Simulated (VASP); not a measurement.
# SbP (C2/m) in VASP: single point with PBEsol

Aim: the single point of SbP with PBEsol.

All numbers are computed with VASP 6.6.1; they aren't measurements. Logs are shortened: lines on timing, memory, paths and dates and some standing lists are left out, and cuts for length are marked.

## Step 1: The cell of the first run

The structure is monoclinic, space group C2/m (No. 12). Conventional cell: a = 11.732 Å, b = 3.647 Å, c = 4.829 Å, α = 90.00°, β = 92.29°, γ = 90.00°. Within 3.0 Å of P (site symmetry m) lie 1 P at 2.30 Å and 2 Sb at 2.47 Å. Sb (site symmetry m) has 2 P at 2.47 Å and 1 Sb at 2.63 Å within 3.3 Å.

## Step 2: Single point, PBEsol (As replaced by Sb, lengths x 1.053, strained)

INCAR

```
PREC = Accurate
ENCUT = 520
EDIFF = 1E-7
ISMEAR = 0
SIGMA = 0.1
LREAL = False
LASPH = True
NELM = 80
ALGO = Normal
ISIF = 2
LWAVE = False
LCHARG = False
GGA = PS
NBANDS = 18
```

KPOINTS

```
Automatic mesh
0
Gamma
  6 6 4
```

POSCAR

```
SbP
1.0
    5.8661895954     -1.8237224941      0.0000000000
    5.8661895954      1.8237224941      0.0000000000
   -0.1929802309      0.0000000000      4.8250751900
P Sb
2 2
Direct
    0.0946980000      0.0946980000      0.0728660000
    0.9053020000      0.9053020000      0.9271340000
    0.3943430000      0.3943430000      0.5823190000
    0.6056570000      0.6056570000      0.4176810000
```

Potentials or basis: VASP PAW PBE potentials, release 64 (P, Sb).

Command:

```sh
> cat potpaw_PBE.64/P/POTCAR potpaw_PBE.64/Sb/POTCAR > POTCAR
> mpirun -np 1 vasp_std > vasp.out
```

OUTCAR:

```text
PREC = Accurate
   ENCUT = 520
   EDIFF = 1E-7
   ISMEAR = 0
   LREAL = False
   LASPH = True
   NELM = 80
   ISIF = 2
   GGA = PS

 ion  position               nearest neighbor table
   1  0.095  0.095  0.073-   2 2.30   4 2.47   4 2.47
   2  0.905  0.905  0.927-   1 2.30   3 2.47   3 2.47
   3  0.394  0.394  0.582-   2 2.47   2 2.47   4 2.63
   4  0.606  0.606  0.418-   1 2.47   1 2.47   3 2.63

  LATTYP: Found a base centered monoclinic cell.
 ALAT       =    11.7323791908
 B/A-ratio  =     0.3108870698
 C/A-ratio  =     0.4115902426
 COS(beta)  =    -0.0399633292

  Lattice vectors:

 A1 = (   5.8661895954,  -1.8237224941,   0.0000000000)
 A2 = (   5.8661895954,   1.8237224941,   0.0000000000)
 A3 = (  -0.1929802309,   0.0000000000,   4.8250751900)

Analysis of symmetry for initial positions (statically):
=====================================================================
 Subroutine PRICEL returns:
 Original cell was already a primitive cell.

 Routine SETGRP: Setting up the symmetry group for a
 base centered monoclinic supercell.

 Subroutine GETGRP returns: Found  4 space group operations
 (whereof  4 operations were pure point group operations)
 out of a pool of  4 trial point group operations.

The static configuration has the point symmetry C_2h.

Analysis of symmetry for dynamics (positions and initial velocities):
=====================================================================
 Subroutine PRICEL returns:
 Original cell was already a primitive cell.

 Routine SETGRP: Setting up the symmetry group for a
 base centered monoclinic supercell.

 Subroutine GETGRP returns: Found  4 space group operations
 (whereof  4 operations were pure point group operations)
 out of a pool of  4 trial point group operations.

The dynamic configuration has the point symmetry C_2h.

 Subroutine INISYM returns: Found  4 space group operations
 (whereof  4 operations are pure point group operations),
 and found     1 'primitive' translations

----------------------------------------------------------------------------------------

                                     Primitive cell

  volume of cell :     103.2402
[... 89 lines left out ...]
   LSORBIT =      F    spin-orbit coupling
   LASPH  =      T    aspherical Exc in radial PAW
   ENCUT  =  520.0 eV  38.22 Ry    6.18 a.u.  11.42 11.42  8.98*2*pi/ulx,y,z
   NELM   =     80;   NELMIN=  2; NELMDL= -5     # of ELM steps
   EDIFF  = 0.1E-06   stopping-criterion for ELM
   LREAL  =      F    real-space projection
   EDIFFG = 0.1E-05   stopping-criterion for IOM
   NSW    =      0    number of steps for IOM
   IBRION =     -1    ionic relax: 0-MD 1-quasi-New 2-CG
   NFREE  =      0    steps in history (QN), initial steepest desc. (CG)
   ISIF   =      2    stress and relaxation
   ISYM   =      2    0-nonsym 1-usesym 2-fastsym
   POTIM  = 0.5000    time-step for ionic-motion
   TEBEG  =    0.0;   TEEND  =   0.0 temperature during run
   PSTRESS=    0.0 pullay stress
   NELECT =      20.0000    total number of electrons
   NUPDOWN=      -1.0000    fix difference up-down
   EMIN   =  10.00;   EMAX   =-10.00  energy-range for DOS
   EFERMI =   0.00;   METHOD = LEGACY
   ISMEAR =     0;   SIGMA  =   0.10  broadening in eV -4-tet -1-fermi 0-gaus
   EFERMI_NEDOS =   21; number of points for ismear=-14 and -15
   IALGO  =     38    algorithm
   IMIX   =      4    mixing-type and parameters
     AMIX     =   0.40;   BMIX     =  1.00
     AMIX_MAG =   1.60;   BMIX_MAG =  1.00
  volume/ion in A,a.u.               =      25.81       174.17
  Fermi-wavevector in a.u.,A,eV,Ry     =   0.947259  1.790059 12.208490  0.897299
  Thomas-Fermi vector in A             =   2.075335
   LORBIT       =      0    0 simple, 1 ext, 2 COOP (PROOUT), +10 PAW based schemes
   GGA     = PS    functional components
   LHFCALC =     F    Hartree Fock is set to
   AEXX    =    0.0000 exact exchange contribution
   IVDW    =     0    specifies the selected vdW correction
   LEPSILON=     F    determine dielectric tensor
   LRPA    =     F    only Hartree local field effects (RPA)
 non-spin polarized calculation
 Gauss-broadening in eV      SIGMA  =   0.10
  energy-cutoff  :      520.00
  volume of cell :      103.24
 maximum number of plane-waves:      2800
 NGX is ok and might be reduce to    48
   NGX = 23   NGY = 23   NGZ = 17

 number of electron      20.0000000 magnetization

 Free energy of the ion-electron system (eV)
  ---------------------------------------------------
  ext. energy  EPLUGINS =         0.00000000
  ---------------------------------------------------
  free energy    TOTEN  =       -19.66827781 eV

  energy without entropy =      -19.66726923  energy(sigma->0) =      -19.66777352

 E-fermi :   6.3846     XC(G=0):  -9.4662

 val. band max:        6.3568148992   @ k =   0.5000   0.5000   0.0000
 cond. band min:       6.4823706379   @ k =   0.5000   0.1667   0.0000
 fundamental gap:      0.1255557386
 Fermi energy:         6.3845645626

 k-point     1 :       0.0000    0.0000    0.0000
  band No.  band energies     occupation
      1      -8.0730      2.00000
      2      -5.4381      2.00000
      3      -2.7469      2.00000
      4       0.3889      2.00000
      5       1.3455      2.00000
      6       2.0791      2.00000
[... 481 lines left out ...]
      5       0.7570      2.00000
      6       1.4302      2.00000
[... 10 lines left out ...]
     17      12.7165      0.00000
     18      13.0372      0.00000

 [... further k-points ...]

------------------------ aborting loop because EDIFF is reached ----------------------------------------

  FORCE on cell =-STRESS in cart. coord.  units (eV):
  Direction    XX          YY          ZZ          XY          YZ          ZX
  --------------------------------------------------------------------------------------
  -------------------------------------------------------------------------------------
  Total        4.0468814      4.5068148      3.1823994      0.0000000      0.0000000     -1.5356842
  in kB       62.8032513     69.9409238     49.3874202      0.0000000      0.0000000    -23.8321696
  external PRESSURE =      60.7105318 kB  Pullay stress =       0.0000000 kB

 VOLUME and BASIS-vectors are now :
 -----------------------------------------------------------------------------
  energy-cutoff  :      520.00
  volume of cell :      103.24
      direct lattice vectors                 reciprocal lattice vectors
     5.866189595 -1.823722494  0.000000000     0.085234204 -0.274164519  0.003408966
     5.866189595  1.823722494  0.000000000     0.085234204  0.274164519  0.003408966
    -0.192980231  0.000000000  4.825075190     0.000000000  0.000000000  0.207250656

 POSITION                                       TOTAL-FORCE (eV/Angst)
 -----------------------------------------------------------------------------------
      1.09697      0.00000      0.35158        -0.600065      0.000000     -1.340075
     10.44243      0.00000      4.47349         0.600065      0.000000      1.340075
      4.51421      0.00000      2.80973        -2.457033      0.000000     -0.630509
      7.02519      0.00000      2.01534         2.457033      0.000000      0.630509
 -----------------------------------------------------------------------------------
    total drift:                                0.000000      0.000000      0.000000

  FREE ENERGIE OF THE ION-ELECTRON SYSTEM (eV)
  ---------------------------------------------------
  free  energy   TOTEN  =       -19.6682778073 eV

  energy  without entropy=      -19.6672692264  energy(sigma->0) =      -19.66777352
```

Run time: 97 s. Hardware: 1 thread of Intel Xeon 8259CL, shared host; peak memory 0.3 GiB.

Results:

```
Free energy            : -19.6683 eV
Pressure               : 6.1 GPa
Largest force          : 2.537 eV/Å
Band gap on the k mesh : 0.13 eV (least direct gap 0.40 eV)
```

Forces on the atoms (eV/Å):
```
P   -0.600  0.000 -1.340
P    0.600  0.000  1.340
Sb  -2.457  0.000 -0.631
Sb   2.457  0.000  0.631
```

Stress tensor (GPa, compression positive):
```
 6.28  0.00 -2.38
 0.00  6.99  0.00
-2.38  0.00  4.94
```

Caveat: the cell differs from its parent crystal (As replaced by Sb, lengths x 1.053, strained); the cell stands under pressure; the PAW data sets were made with another functional, which shifts forces and pressure a little; spin-orbit coupling is left out, which moves the levels of the heavy elements. A k mesh can miss the band edges.
